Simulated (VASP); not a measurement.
# RbLuO2 (R-3m) in VASP: single point with PBEsol

Aim: the single point of RbLuO2 with PBEsol.

All numbers are computed with VASP 6.6.1; they aren't measurements. Logs are shortened: lines on timing, memory, paths and dates and some standing lists are left out, and cuts for length are marked.

**1. The cell of the first run**

Symmetry: R-3m, No. 166, trigonal system. The conventional cell has a = 3.400 Å, b = 3.400 Å, c = 19.150 Å, α = 90.00°, β = 90.00°, γ = 120.00°. Within 3.8 Å of Rb (site symmetry -3m) lie 6 O at 2.88 Å and 6 Rb at 3.40 Å and 6 Lu at 3.75 Å. Within 3.0 Å of Lu (site symmetry -3m) lie 6 O at 2.24 Å. O (site symmetry 3m) has 3 Lu at 2.24 Å and 3 Rb at 2.88 Å and 3 O at 2.92 Å within 3.0 Å.

**2. Single point, PBEsol**

INCAR

```
SYSTEM = RbLuO2
PREC = Accurate ; ENCUT = 600
EDIFF = 1E-6 ; ISMEAR = 0
SIGMA = 0.01 ; LREAL = .False.
LASPH = .True. ; NELM = 120
ALGO = Normal ; ISIF = 2
LWAVE = .False. ; LCHARG = .False.
GGA = PS ; NBANDS = 31
GGA_COMPAT = .False.
```

KPOINTS

```
Automatic mesh
0
Gamma
  5 5 5
  0 0 0
```

POSCAR

```
RbLuO2
1.0
    1.7000000000      0.9814954600      6.3833333300
   -1.7000000000      0.9814954600      6.3833333300
    0.0000000000     -1.9629909200      6.3833333300
Rb Lu O
1 1 2
Direct
    0.0000000000      0.0000000000      0.0000000000
    0.5000000003      0.5000000003      0.5000000003
    0.2230000001      0.2230000001      0.2230000001
    0.7770000004      0.7770000004      0.7770000004
```

Potentials or basis: VASP PAW PBE potentials, release 64 (Rb_sv, Lu, O).

On the command line:

```bash
> cat potpaw_PBE.64/Rb_sv/POTCAR potpaw_PBE.64/Lu/POTCAR potpaw_PBE.64/O/POTCAR > POTCAR
> mpirun -np 1 vasp_std > vasp.out
```

OUTCAR:

```text
SYSTEM = RbLuO2
   PREC = Accurate
   ENCUT = 600
   EDIFF = 1E-6
   ISMEAR = 0
   LREAL = .False.
   LASPH = .True.
   NELM = 120
   ISIF = 2
   GGA = PS

 ion  position               nearest neighbor table
   1  0.000  0.000  0.000-   3 2.88   3 2.88   3 2.88   4 2.88   4 2.88   4 2.88   2 3.75   2 3.75
                             2 3.75   2 3.75   2 3.75   2 3.75
   2  0.500  0.500  0.500-   3 2.24   3 2.24   4 2.24   4 2.24   3 2.24   4 2.24   1 3.75   1 3.75
                             1 3.75   1 3.75   1 3.75   1 3.75
   3  0.223  0.223  0.223-   2 2.24   2 2.24   2 2.24   1 2.88   1 2.88   1 2.88
   4  0.777  0.777  0.777-   2 2.24   2 2.24   2 2.24   1 2.88   1 2.88   1 2.88

  LATTYP: Found a trigonal (rhomboedric) cell.
 ALAT       =     6.6783439369
 COS(alpha) =     0.8704043940

  Lattice vectors:

 A1 = (   1.7000000000,   0.9814954600,   6.3833333300)
 A2 = (  -1.7000000000,   0.9814954600,   6.3833333300)
 A3 = (   0.0000000000,  -1.9629909200,   6.3833333300)

Analysis of symmetry for initial positions (statically):
=====================================================================
 Subroutine PRICEL returns:
 Original cell was already a primitive cell.

 Routine SETGRP: Setting up the symmetry group for a
 trigonal (rhombohedral) supercell.

 Subroutine GETGRP returns: Found 12 space group operations
 (whereof 12 operations were pure point group operations)
 out of a pool of 12 trial point group operations.

The static configuration has the point symmetry D_3d.

Analysis of symmetry for dynamics (positions and initial velocities):
=====================================================================
 Subroutine PRICEL returns:
 Original cell was already a primitive cell.

 Routine SETGRP: Setting up the symmetry group for a
 trigonal (rhombohedral) supercell.

 Subroutine GETGRP returns: Found 12 space group operations
 (whereof 12 operations were pure point group operations)
 out of a pool of 12 trial point group operations.

The dynamic configuration has the point symmetry D_3d.

 Subroutine INISYM returns: Found 12 space group operations
 (whereof 12 operations are pure point group operations),
 and found     1 'primitive' translations

----------------------------------------------------------------------------------------

                                     Primitive cell

  volume of cell :      63.9052

  direct lattice vectors                    reciprocal lattice vectors
     1.700000000  0.981495460  6.383333330     0.294117647  0.169808902  0.052219321
    -1.700000000  0.981495460  6.383333330    -0.294117647  0.169808902  0.052219321
     0.000000000 -1.962990920  6.383333330     0.000000000 -0.339617805  0.052219321

  length of vectors
     6.678343937  6.678343937  6.678343938     0.343608951  0.343608951  0.343608950

  position of ions in fractional coordinates (direct lattice)
     0.000000000  0.000000000  0.000000000
     0.500000000  0.500000000  0.500000000
     0.223000000  0.223000000  0.223000000
     0.777000000  0.777000000  0.777000000

  ion indices of the primitive-cell ions
   primitive index   ion index
                 1           1
                 2           2
                 3           3
                 4           4

----------------------------------------------------------------------------------------

 KPOINTS: Automatic mesh

Automatic generation of k-mesh.
 Grid dimensions read from file:
 generate k-points for:    5    5    5

 Generating k-lattice:

  Cartesian coordinates                     Fractional coordinates (reciprocal lattice)
     0.058823529  0.033961780  0.010443864     0.200000000  0.000000000  0.000000000
    -0.058823529  0.033961780  0.010443864     0.000000000  0.200000000  0.000000000
     0.000000000 -0.067923561  0.010443864     0.000000000  0.000000000  0.200000000

  Length of vectors
     0.068721790  0.068721790  0.068721790

  Shift w.r.t. Gamma in fractional coordinates (k-lattice)
     0.000000000  0.000000000  0.000000000

 Subroutine IBZKPT returns following result:
 ===========================================

 Found     19 irreducible k-points:

 Following reciprocal coordinates:
            Coordinates               Weight
  0.000000  0.000000  0.000000      1.000000
  0.200000  0.000000  0.000000      6.000000
  0.400000  0.000000  0.000000      6.000000
  0.200000  0.200000  0.000000      6.000000
  0.400000  0.200000 -0.000000     12.000000
 -0.400000  0.200000  0.000000     12.000000
[... 11 lines left out ...]
  0.400000  0.400000  0.400000      2.000000
 -0.400000  0.400000  0.400000      6.000000
   k-points           NKPTS =     19   k-points in BZ     NKDIM =     19   number of bands    NBANDS=     31
   number of dos      NEDOS =    301   number of ions     NIONS =      4
   total plane-waves  NPLWV = 157464
   dimension x,y,z NGX =    54 NGY =   54 NGZ =   54
   dimension x,y,z NGXF=   108 NGYF=  108 NGZF=  108
   ions per type =               1   1   2
   NGX,Y,Z   is equivalent  to a cutoff of  13.44, 13.44, 13.44 a.u.
   NGXF,Y,Z  is equivalent  to a cutoff of  26.88, 26.88, 26.88 a.u.
 SYSTEM =  RbLuO2
   PREC   = accura    normal or accurate (medium, high low for compatibility)
   ISTART =      0    job   : 0-new  1-cont  2-samecut
   ICHARG =      2    charge: 1-file 2-atom 10-const
   ISPIN  =      1    spin polarized calculation?
   LNONCOLLINEAR =      F non collinear calculations
   LSORBIT =      F    spin-orbit coupling
   LASPH  =      T    aspherical Exc in radial PAW
   ENCUT  =  600.0 eV  44.10 Ry    6.64 a.u.  13.34 13.34 13.34*2*pi/ulx,y,z
   NELM   =    120;   NELMIN=  2; NELMDL= -5     # of ELM steps
   EDIFF  = 0.1E-05   stopping-criterion for ELM
   LREAL  =      F    real-space projection
   EDIFFG = 0.1E-04   stopping-criterion for IOM
   NSW    =      0    number of steps for IOM
   IBRION =     -1    ionic relax: 0-MD 1-quasi-New 2-CG
   NFREE  =      0    steps in history (QN), initial steepest desc. (CG)
   ISIF   =      2    stress and relaxation
   ISYM   =      2    0-nonsym 1-usesym 2-fastsym
   POTIM  = 0.5000    time-step for ionic-motion
   TEBEG  =    0.0;   TEEND  =   0.0 temperature during run
   PSTRESS=    0.0 pullay stress
   NELECT =      46.0000    total number of electrons
   NUPDOWN=      -1.0000    fix difference up-down
   EMIN   =  10.00;   EMAX   =-10.00  energy-range for DOS
   EFERMI =   0.00;   METHOD = LEGACY
   ISMEAR =     0;   SIGMA  =   0.01  broadening in eV -4-tet -1-fermi 0-gaus
   EFERMI_NEDOS =   21; number of points for ismear=-14 and -15
   IALGO  =     38    algorithm
   IMIX   =      4    mixing-type and parameters
     AMIX     =   0.40;   BMIX     =  1.00
     AMIX_MAG =   1.60;   BMIX_MAG =  1.00
  volume/ion in A,a.u.               =      15.98       107.81
  Fermi-wavevector in a.u.,A,eV,Ry     =   1.467176  2.772560 29.287961  2.152604
  Thomas-Fermi vector in A             =   2.582825
   LORBIT       =      0    0 simple, 1 ext, 2 COOP (PROOUT), +10 PAW based schemes
   GGA     = PS    functional components
   LHFCALC =     F    Hartree Fock is set to
   AEXX    =    0.0000 exact exchange contribution
   IVDW    =     0    specifies the selected vdW correction
   LEPSILON=     F    determine dielectric tensor
   LRPA    =     F    only Hartree local field effects (RPA)
 non-spin polarized calculation
 Gauss-broadening in eV      SIGMA  =   0.01
  energy-cutoff  :      600.00
  volume of cell :       63.91
 maximum number of plane-waves:      2153
 NGX is ok and might be reduce to    54
   NGX = 27   NGY = 27   NGZ = 27

 number of electron      45.9999997 magnetization

 Free energy of the ion-electron system (eV)
  ---------------------------------------------------
  ext. energy  EPLUGINS =         0.00000000
  ---------------------------------------------------
  free energy    TOTEN  =       -27.32708084 eV

  energy without entropy =      -27.32708084  energy(sigma->0) =      -27.32708084

 E-fermi :   1.7032     XC(G=0): -10.8487

 val. band max:        1.4950062054   @ k =   0.0000   0.0000   0.0000
 cond. band min:       4.7454529043   @ k =   0.0000   0.0000   0.0000
 fundamental gap:      3.2504466989
 Fermi energy:         1.7032339862

 k-point     1 :       0.0000    0.0000    0.0000
  band No.  band energies     occupation
      1     -51.6662      2.00000
      2     -24.7029      2.00000
      3     -22.8028      2.00000
      4     -22.1826      2.00000
      5     -22.1826      2.00000
      6     -14.8876      2.00000
[... 23 lines left out ...]
     30       9.7078      0.00000
     31       9.8081      0.00000

 k-point     2 :       0.2000    0.0000    0.0000
  band No.  band energies     occupation
      1     -51.6557      2.00000
      2     -24.5941      2.00000
      3     -22.7285      2.00000
      4     -22.4816      2.00000
      5     -22.2311      2.00000
      6     -14.4955      2.00000
[... 23 lines left out ...]
     30      10.1310      0.00000
     31      10.8605      0.00000

 k-point     3 :       0.4000    0.0000    0.0000
  band No.  band energies     occupation
      1     -51.6386      2.00000
      2     -24.4090      2.00000
      3     -22.9277      2.00000
      4     -22.5853      2.00000
      5     -22.3084      2.00000
      6     -14.4685      2.00000
[... 23 lines left out ...]
     30      11.1710      0.00000
     31      11.7119      0.00000

 k-point     4 :       0.2000    0.2000    0.0000
  band No.  band energies     occupation
      1     -51.6557      2.00000
      2     -24.5946      2.00000
      3     -22.7268      2.00000
      4     -22.4825      2.00000
      5     -22.2311      2.00000
      6     -14.5238      2.00000
[... 465 lines left out ...]
     30      11.5122      0.00000
     31      11.9456      0.00000

 k-point    18 :       0.4000    0.4000    0.4000
  band No.  band energies     occupation
      1     -51.6662      2.00000
      2     -24.7103      2.00000
      3     -22.7878      2.00000
      4     -22.1826      2.00000
      5     -22.1826      2.00000
      6     -15.0039      2.00000
[... 23 lines left out ...]
     30       9.5210      0.00000
     31       9.5210      0.00000

 k-point    19 :      -0.4000    0.4000    0.4000
  band No.  band energies     occupation
      1     -51.6557      2.00000
      2     -24.5987      2.00000
      3     -22.7182      2.00000
      4     -22.4835      2.00000
      5     -22.2311      2.00000
      6     -14.5753      2.00000
[... 23 lines left out ...]
     30       9.9887      0.00000
     31      10.7655      0.00000

------------------------ aborting loop because EDIFF is reached ----------------------------------------

  FORCE on cell =-STRESS in cart. coord.  units (eV):
  Direction    XX          YY          ZZ          XY          YZ          ZX
  --------------------------------------------------------------------------------------
  -------------------------------------------------------------------------------------
  Total        0.4372198      0.4372198      1.0303787      0.0000000      0.0000000      0.0000000
  in kB       10.9616109     10.9616110     25.8327987      0.0000000      0.0000000      0.0000000
  external PRESSURE =      15.9186735 kB  Pullay stress =       0.0000000 kB

 VOLUME and BASIS-vectors are now :
 -----------------------------------------------------------------------------
  energy-cutoff  :      600.00
  volume of cell :       63.91
      direct lattice vectors                 reciprocal lattice vectors
     1.700000000  0.981495460  6.383333330     0.294117647  0.169808902  0.052219321
    -1.700000000  0.981495460  6.383333330    -0.294117647  0.169808902  0.052219321
     0.000000000 -1.962990920  6.383333330     0.000000000 -0.339617805  0.052219321

 POSITION                                       TOTAL-FORCE (eV/Angst)
 -----------------------------------------------------------------------------------
      0.00000      0.00000      0.00000         0.000000     -0.000000      0.000000
      0.00000      0.00000      9.57500         0.000000     -0.000000      0.000000
      0.00000      0.00000      4.27045         0.000000      0.000000      0.583566
      0.00000      0.00000     14.87955         0.000000     -0.000000     -0.583566
 -----------------------------------------------------------------------------------
    total drift:                                0.000000      0.000000     -0.000029

  FREE ENERGIE OF THE ION-ELECTRON SYSTEM (eV)
  ---------------------------------------------------
  free  energy   TOTEN  =       -27.3270808353 eV

  energy  without entropy=      -27.3270808353  energy(sigma->0) =      -27.32708084
```

Run time: 4.3 min. Hardware: 1 thread of Intel Xeon 8481C, shared host; peak memory 0.44 GiB.

What came out:

| Item | Value |
| --- | --- |
| Free energy | -27.3271 eV |
| Pressure | 1.6 GPa |
| Largest force | 0.584 eV/Å |
| Band gap on the k mesh | 3.25 eV |

Forces on the atoms (eV/Å):
```
Rb   0.000  0.000  0.000
Lu   0.000  0.000  0.000
O    0.000  0.000  0.584
O    0.000  0.000 -0.584
```

Stress tensor (GPa, compression positive):
```
1.10 0.00 0.00
0.00 1.10 0.00
0.00 0.00 2.58
```

Caveat: the k points lie up to 0.43 Å⁻¹ apart; the PAW data sets were made with another functional, which shifts forces and pressure a little; spin-orbit coupling is left out, which moves the levels of the heavy elements. A k mesh can miss the band edges.
